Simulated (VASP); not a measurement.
# GdSi2 (P6/mmm) in VASP: a series of runs, part 2 of 2

VASP 6.6.1. Earlier steps stand in the parts before.

## Step 5: Single point, LDA, collinear spin, ferromagnetic start (20.34 Å³/atom)

This run uses another cell than the first one, of 20.34 Å³/atom.

INCAR reads:

```
SYSTEM = GdSi2
  PREC = Accurate
  ENCUT = 520
  EDIFF = 1E-7
  ISMEAR = -1
  SIGMA = 0.05
  LREAL = .False.
  LASPH = .True.
  NELM = 150
  ALGO = Normal
  ISIF = 2
  LWAVE = .False.
  LCHARG = .False.
  ISPIN = 2
  MAGMOM = 7 0 0
  LORBIT = 11
  LMAXMIX = 6
  GGA = CA
  NBANDS = 24
```

KPOINTS reads:

```
Automatic mesh
0
Gamma
  8 8 7
  0 0 0
```

POSCAR reads:

```
GdSi2
1.0
    4.1258635953      0.0000000000      0.0000000000
   -2.0629317977      3.5731026861      0.0000000000
    0.0000000000      0.0000000000      4.1382539553
Gd Si
1 2
Direct
    0.0000000000      0.0000000000      0.0000000000
    0.6666666667      0.3333333333      0.5000000000
    0.3333333333      0.6666666667      0.5000000000
```

Potentials or basis: VASP PAW PBE potentials, release 64 (Gd, Si).

The run is started by

```bash
> cat potpaw_PBE.64/Gd/POTCAR potpaw_PBE.64/Si/POTCAR > POTCAR
> mpirun -np 1 vasp_std > vasp.out
```

OUTCAR:

```text
SYSTEM = GdSi2
   PREC = Accurate
   ENCUT = 520
   EDIFF = 1E-7
   ISMEAR = -1
   LREAL = .False.
   LASPH = .True.
   NELM = 150
   ISIF = 2
   ISPIN = 2
   LORBIT = 11
   GGA = CA

 ion  position               nearest neighbor table
   1  0.000  0.000  0.000-   2 3.16   3 3.16   2 3.16   3 3.16   2 3.16   2 3.16   3 3.16   3 3.16
                             2 3.16   2 3.16   3 3.16   3 3.16
   2  0.667  0.333  0.500-   3 2.38   3 2.38   3 2.38   1 3.16   1 3.16   1 3.16   1 3.16   1 3.16
                             1 3.16
   3  0.333  0.667  0.500-   2 2.38   2 2.38   2 2.38   1 3.16   1 3.16   1 3.16   1 3.16   1 3.16
                             1 3.16

  LATTYP: Found a hexagonal cell.
 ALAT       =     4.1258635953
 C/A-ratio  =     1.0030030949

  Lattice vectors:

 A1 = (   4.1258635953,   0.0000000000,   0.0000000000)
 A2 = (  -2.0629317977,   3.5731026861,   0.0000000000)
 A3 = (   0.0000000000,   0.0000000000,   4.1382539553)

Analysis of symmetry for initial positions (statically):
=====================================================================
 Subroutine PRICEL returns:
 Original cell was already a primitive cell.

 Routine SETGRP: Setting up the symmetry group for a
 hexagonal supercell.

 Subroutine GETGRP returns: Found 24 space group operations
 (whereof 24 operations were pure point group operations)
 out of a pool of 24 trial point group operations.

The static configuration has the point symmetry D_6h.

Analysis of symmetry for dynamics (positions and initial velocities):
=====================================================================
 Subroutine PRICEL returns:
 Original cell was already a primitive cell.

 Routine SETGRP: Setting up the symmetry group for a
 hexagonal supercell.

 Subroutine GETGRP returns: Found 24 space group operations
 (whereof 24 operations were pure point group operations)
 out of a pool of 24 trial point group operations.

The dynamic configuration has the point symmetry D_6h.

Analysis of structural, dynamic, and magnetic symmetry:
=====================================================================
 Subroutine PRICEL returns:
 Original cell was already a primitive cell.

 Routine SETGRP: Setting up the symmetry group for a
 hexagonal supercell.

 Subroutine GETGRP returns: Found 24 space group operations
 (whereof 24 operations were pure point group operations)
 out of a pool of 24 trial point group operations.

The overall configuration has the point symmetry D_6h.

 Subroutine INISYM returns: Found 24 space group operations
 (whereof 24 operations are pure point group operations),
 and found     1 'primitive' translations

----------------------------------------------------------------------------------------

                                     Primitive cell

  volume of cell :      61.0067

  direct lattice vectors                    reciprocal lattice vectors
     4.125863595  0.000000000  0.000000000     0.242373500  0.139934405  0.000000000
    -2.062931798  3.573102686  0.000000000     0.000000000  0.279868811  0.000000000
     0.000000000  0.000000000  4.138253955     0.000000000  0.000000000  0.241647809

  length of vectors
[... 79 lines left out ...]
   LNONCOLLINEAR =      F non collinear calculations
   LSORBIT =      F    spin-orbit coupling
   LASPH  =      T    aspherical Exc in radial PAW
   ENCUT  =  520.0 eV  38.22 Ry    6.18 a.u.   7.67  7.67  7.69*2*pi/ulx,y,z
   NELM   =    150;   NELMIN=  2; NELMDL= -5     # of ELM steps
   EDIFF  = 0.1E-06   stopping-criterion for ELM
   LREAL  =      F    real-space projection
   EDIFFG = 0.1E-05   stopping-criterion for IOM
   NSW    =      0    number of steps for IOM
   IBRION =     -1    ionic relax: 0-MD 1-quasi-New 2-CG
   NFREE  =      0    steps in history (QN), initial steepest desc. (CG)
   ISIF   =      2    stress and relaxation
   ISYM   =      2    0-nonsym 1-usesym 2-fastsym
   POTIM  = 0.5000    time-step for ionic-motion
   TEBEG  =    0.0;   TEEND  =   0.0 temperature during run
   PSTRESS=    0.0 pullay stress
   NELECT =      26.0000    total number of electrons
   NUPDOWN=      -1.0000    fix difference up-down
   EMIN   =  10.00;   EMAX   =-10.00  energy-range for DOS
   EFERMI =   0.00;   METHOD = LEGACY
   ISMEAR =    -1;   SIGMA  =   0.05  broadening in eV -4-tet -1-fermi 0-gaus
   EFERMI_NEDOS =   21; number of points for ismear=-14 and -15
   IALGO  =     38    algorithm
   IMIX   =      4    mixing-type and parameters
     AMIX     =   0.40;   BMIX     =  1.00
     AMIX_MAG =   1.60;   BMIX_MAG =  1.00
  volume/ion in A,a.u.               =      20.34       137.23
  Fermi-wavevector in a.u.,A,eV,Ry     =   1.231989  2.328121 20.650876  1.517797
  Thomas-Fermi vector in A             =   2.366777
   LORBIT       =     11    0 simple, 1 ext, 2 COOP (PROOUT), +10 PAW based schemes
   GGA     = CA    functional components
   LHFCALC =     F    Hartree Fock is set to
   AEXX    =    0.0000 exact exchange contribution
   IVDW    =     0    specifies the selected vdW correction
   LEPSILON=     F    determine dielectric tensor
   LRPA    =     F    only Hartree local field effects (RPA)
 spin polarized calculation
  energy-cutoff  :      520.00
  volume of cell :       61.01
 maximum number of plane-waves:      1677
 NGX is ok and might be reduce to    32
   NGX = 15   NGY = 15   NGZ = 15

 number of electron      26.0000001 magnetization       6.6184518

 Free energy of the ion-electron system (eV)
  ---------------------------------------------------
  ext. energy  EPLUGINS =         0.00000000
  ---------------------------------------------------
  free energy    TOTEN  =       -25.37384350 eV

  energy without entropy =      -25.34973118  energy(sigma->0) =      -25.36178734

 E-fermi :   6.0947     XC(G=0): -10.7876

 val. band max:        6.0831169383   @ k =   0.3750   0.1250   0.2857
 cond. band min:       6.0973917866   @ k =   0.3750   0.2500   0.0000
 fundamental gap:      0.0142748484
 Fermi energy:         6.0946584808

 spin component 1

 k-point     1 :       0.0000    0.0000    0.0000
  band No.  band energies     occupation
      1     -38.3831      1.00000
      2     -16.0221      1.00000
      3     -15.9513      1.00000
      4     -15.9513      1.00000
      5      -5.5928      1.00000
      6       1.9677      1.00000
[... 637 lines left out ...]
     23      11.5527      0.00000
     24      11.9251      0.00000

 [... further k-points ...]

 spin component 2

 k-point     1 :       0.0000    0.0000    0.0000
  band No.  band energies     occupation
      1     -35.6085      1.00000
      2     -14.0214      1.00000
      3     -13.9326      1.00000
      4     -13.9326      1.00000
      5      -5.6161      1.00000
      6       2.9778      1.00000
[... 637 lines left out ...]
     23      11.9647      0.00000
     24      12.2250      0.00000

 [... further k-points ...]

------------------------ aborting loop because EDIFF is reached ----------------------------------------

  FORCE on cell =-STRESS in cart. coord.  units (eV):
  Direction    XX          YY          ZZ          XY          YZ          ZX
  --------------------------------------------------------------------------------------
  -------------------------------------------------------------------------------------
  Total       -2.7183013     -2.7183013     -3.0912302      0.0000000      0.0000000     -0.0000000
  in kB      -71.3888983    -71.3888983    -81.1828758      0.0000000      0.0000000     -0.0000000
  external PRESSURE =     -74.6535575 kB  Pullay stress =       0.0000000 kB

 VOLUME and BASIS-vectors are now :
 -----------------------------------------------------------------------------
  energy-cutoff  :      520.00
  volume of cell :       61.01
      direct lattice vectors                 reciprocal lattice vectors
     4.125863595  0.000000000  0.000000000     0.242373500  0.139934405  0.000000000
    -2.062931798  3.573102686  0.000000000     0.000000000  0.279868811  0.000000000
     0.000000000  0.000000000  4.138253955     0.000000000  0.000000000  0.241647809

 POSITION                                       TOTAL-FORCE (eV/Angst)
 -----------------------------------------------------------------------------------
      0.00000      0.00000      0.00000        -0.000000      0.000000     -0.000000
      2.06293      1.19103      2.06913         0.000000      0.000000     -0.000000
     -0.00000      2.38207      2.06913        -0.000000     -0.000000      0.000000
 -----------------------------------------------------------------------------------
    total drift:                                0.000000     -0.000000      0.000000

  FREE ENERGIE OF THE ION-ELECTRON SYSTEM (eV)
  ---------------------------------------------------
  free  energy   TOTEN  =       -25.3738434963 eV

  energy  without entropy=      -25.3497311766  energy(sigma->0) =      -25.36178734

 total charge

# of ion       s       p       d       f       tot
--------------------------------------------------
    1        2.012   5.561   0.541   7.101  15.215
    2        0.763   0.882   0.000   0.000   1.645
    3        0.763   0.882   0.000   0.000   1.645
--------------------------------------------------
tot          3.538   7.324   0.541   7.101  18.504

 magnetization (x)

# of ion       s       p       d       f       tot
--------------------------------------------------
    1       -0.005  -0.061   0.050   6.663   6.647
    2       -0.012  -0.029   0.000   0.000  -0.041
    3       -0.012  -0.029   0.000   0.000  -0.041
--------------------------------------------------
tot         -0.029  -0.119   0.050   6.663   6.565
```

OSZICAR:

```text
N       E                     dE             d eps       ncg     rms          rms(c)
DAV:   1     0.128031538714E+03    0.12803E+03   -0.90535E+03  5600   0.479E+03
DAV:   2    -0.492613634230E+01   -0.13296E+03   -0.11829E+03  5792   0.416E+02
DAV:   3    -0.222098055007E+02   -0.17284E+02   -0.16848E+02  6168   0.950E+01
[... 20 lines left out ...]
DAV:  24    -0.253738845266E+02   -0.12731E-04   -0.48104E-05  7360   0.699E-02    0.264E-01
DAV:  25    -0.253738583160E+02    0.26211E-04   -0.18361E-05  5856   0.166E-01    0.612E-02
DAV:  26    -0.253738435580E+02    0.14758E-04   -0.28468E-05  5400   0.214E-01    0.396E-02
DAV:  27    -0.253738436177E+02   -0.59676E-07   -0.60307E-06  6960   0.243E-02    0.207E-02
DAV:  28    -0.253738434825E+02    0.13522E-06   -0.55795E-07  5304   0.235E-02    0.105E-02
DAV:  29    -0.253738434963E+02   -0.13760E-07   -0.17802E-07  3544   0.986E-03
   1 F= -.25373843E+02 E0= -.25361787E+02  d E =-.241123E-01  mag=     6.6184
```

Run time: 3.9 min. Hardware: 1 thread of Intel Xeon Platinum 8259CL at 2.50GHz (Skylake/Cascade Lake), shared host; peak memory 0.24 GiB.

What came out:

* Free energy: -25.3738 eV
* Pressure: -7.5 GPa
* Net moment: 6.62 μB per cell
* Site moments: Gd +6.65; Si -0.04 μB
* Valence electrons inside the program's atomic spheres: Gd 15.21; Si 1.65

Caveat: the cell stands under tension; the PAW data sets were made with another functional, which shifts forces and pressure a little; spin-orbit coupling is left out, which moves the levels of the heavy elements; semilocal functionals describe open f shells poorly, which spoils levels, moments and volumes. The state reached can hang on the start; a lower one may exist.

## Step 6: The runs side by side

```tsv
cell	gap on the mesh (eV)	pressure (GPa)	moment (μB)
a = 3.990, b = 3.990, c = 4.002 Å, angles 90.0, 90.0, 120.0°, 3 atoms	none	0.0	6.59
a = 4.059, b = 4.059, c = 4.071 Å, angles 90.0, 90.0, 120.0°, 3 atoms	none	-4.3	6.60
a = 4.126, b = 4.126, c = 4.138 Å, angles 90.0, 90.0, 120.0°, 3 atoms	none	-7.5	6.62
```

Alike in all rows: task single point; level LDA; potentials or basis VASP PAW PBE potentials, release 64 (Gd, Si); spin collinear, ferromagnetic start; k mesh 8 × 8 × 7; cutoff (eV) 520; smearing fermi-dirac 0.05 eV.

Caveats: the PAW data sets were made with another functional, which shifts forces and pressure a little; spin-orbit coupling is left out, which moves the levels of the heavy elements; semilocal functionals describe open f shells poorly, which spoils levels, moments and volumes; the cell stands under tension (at least some runs).

Total energies depend on the potentials used, so only differences within one code and one set of settings carry meaning.

The gap in the log of VASP goes by the Fermi energy; the results here count the filled bands.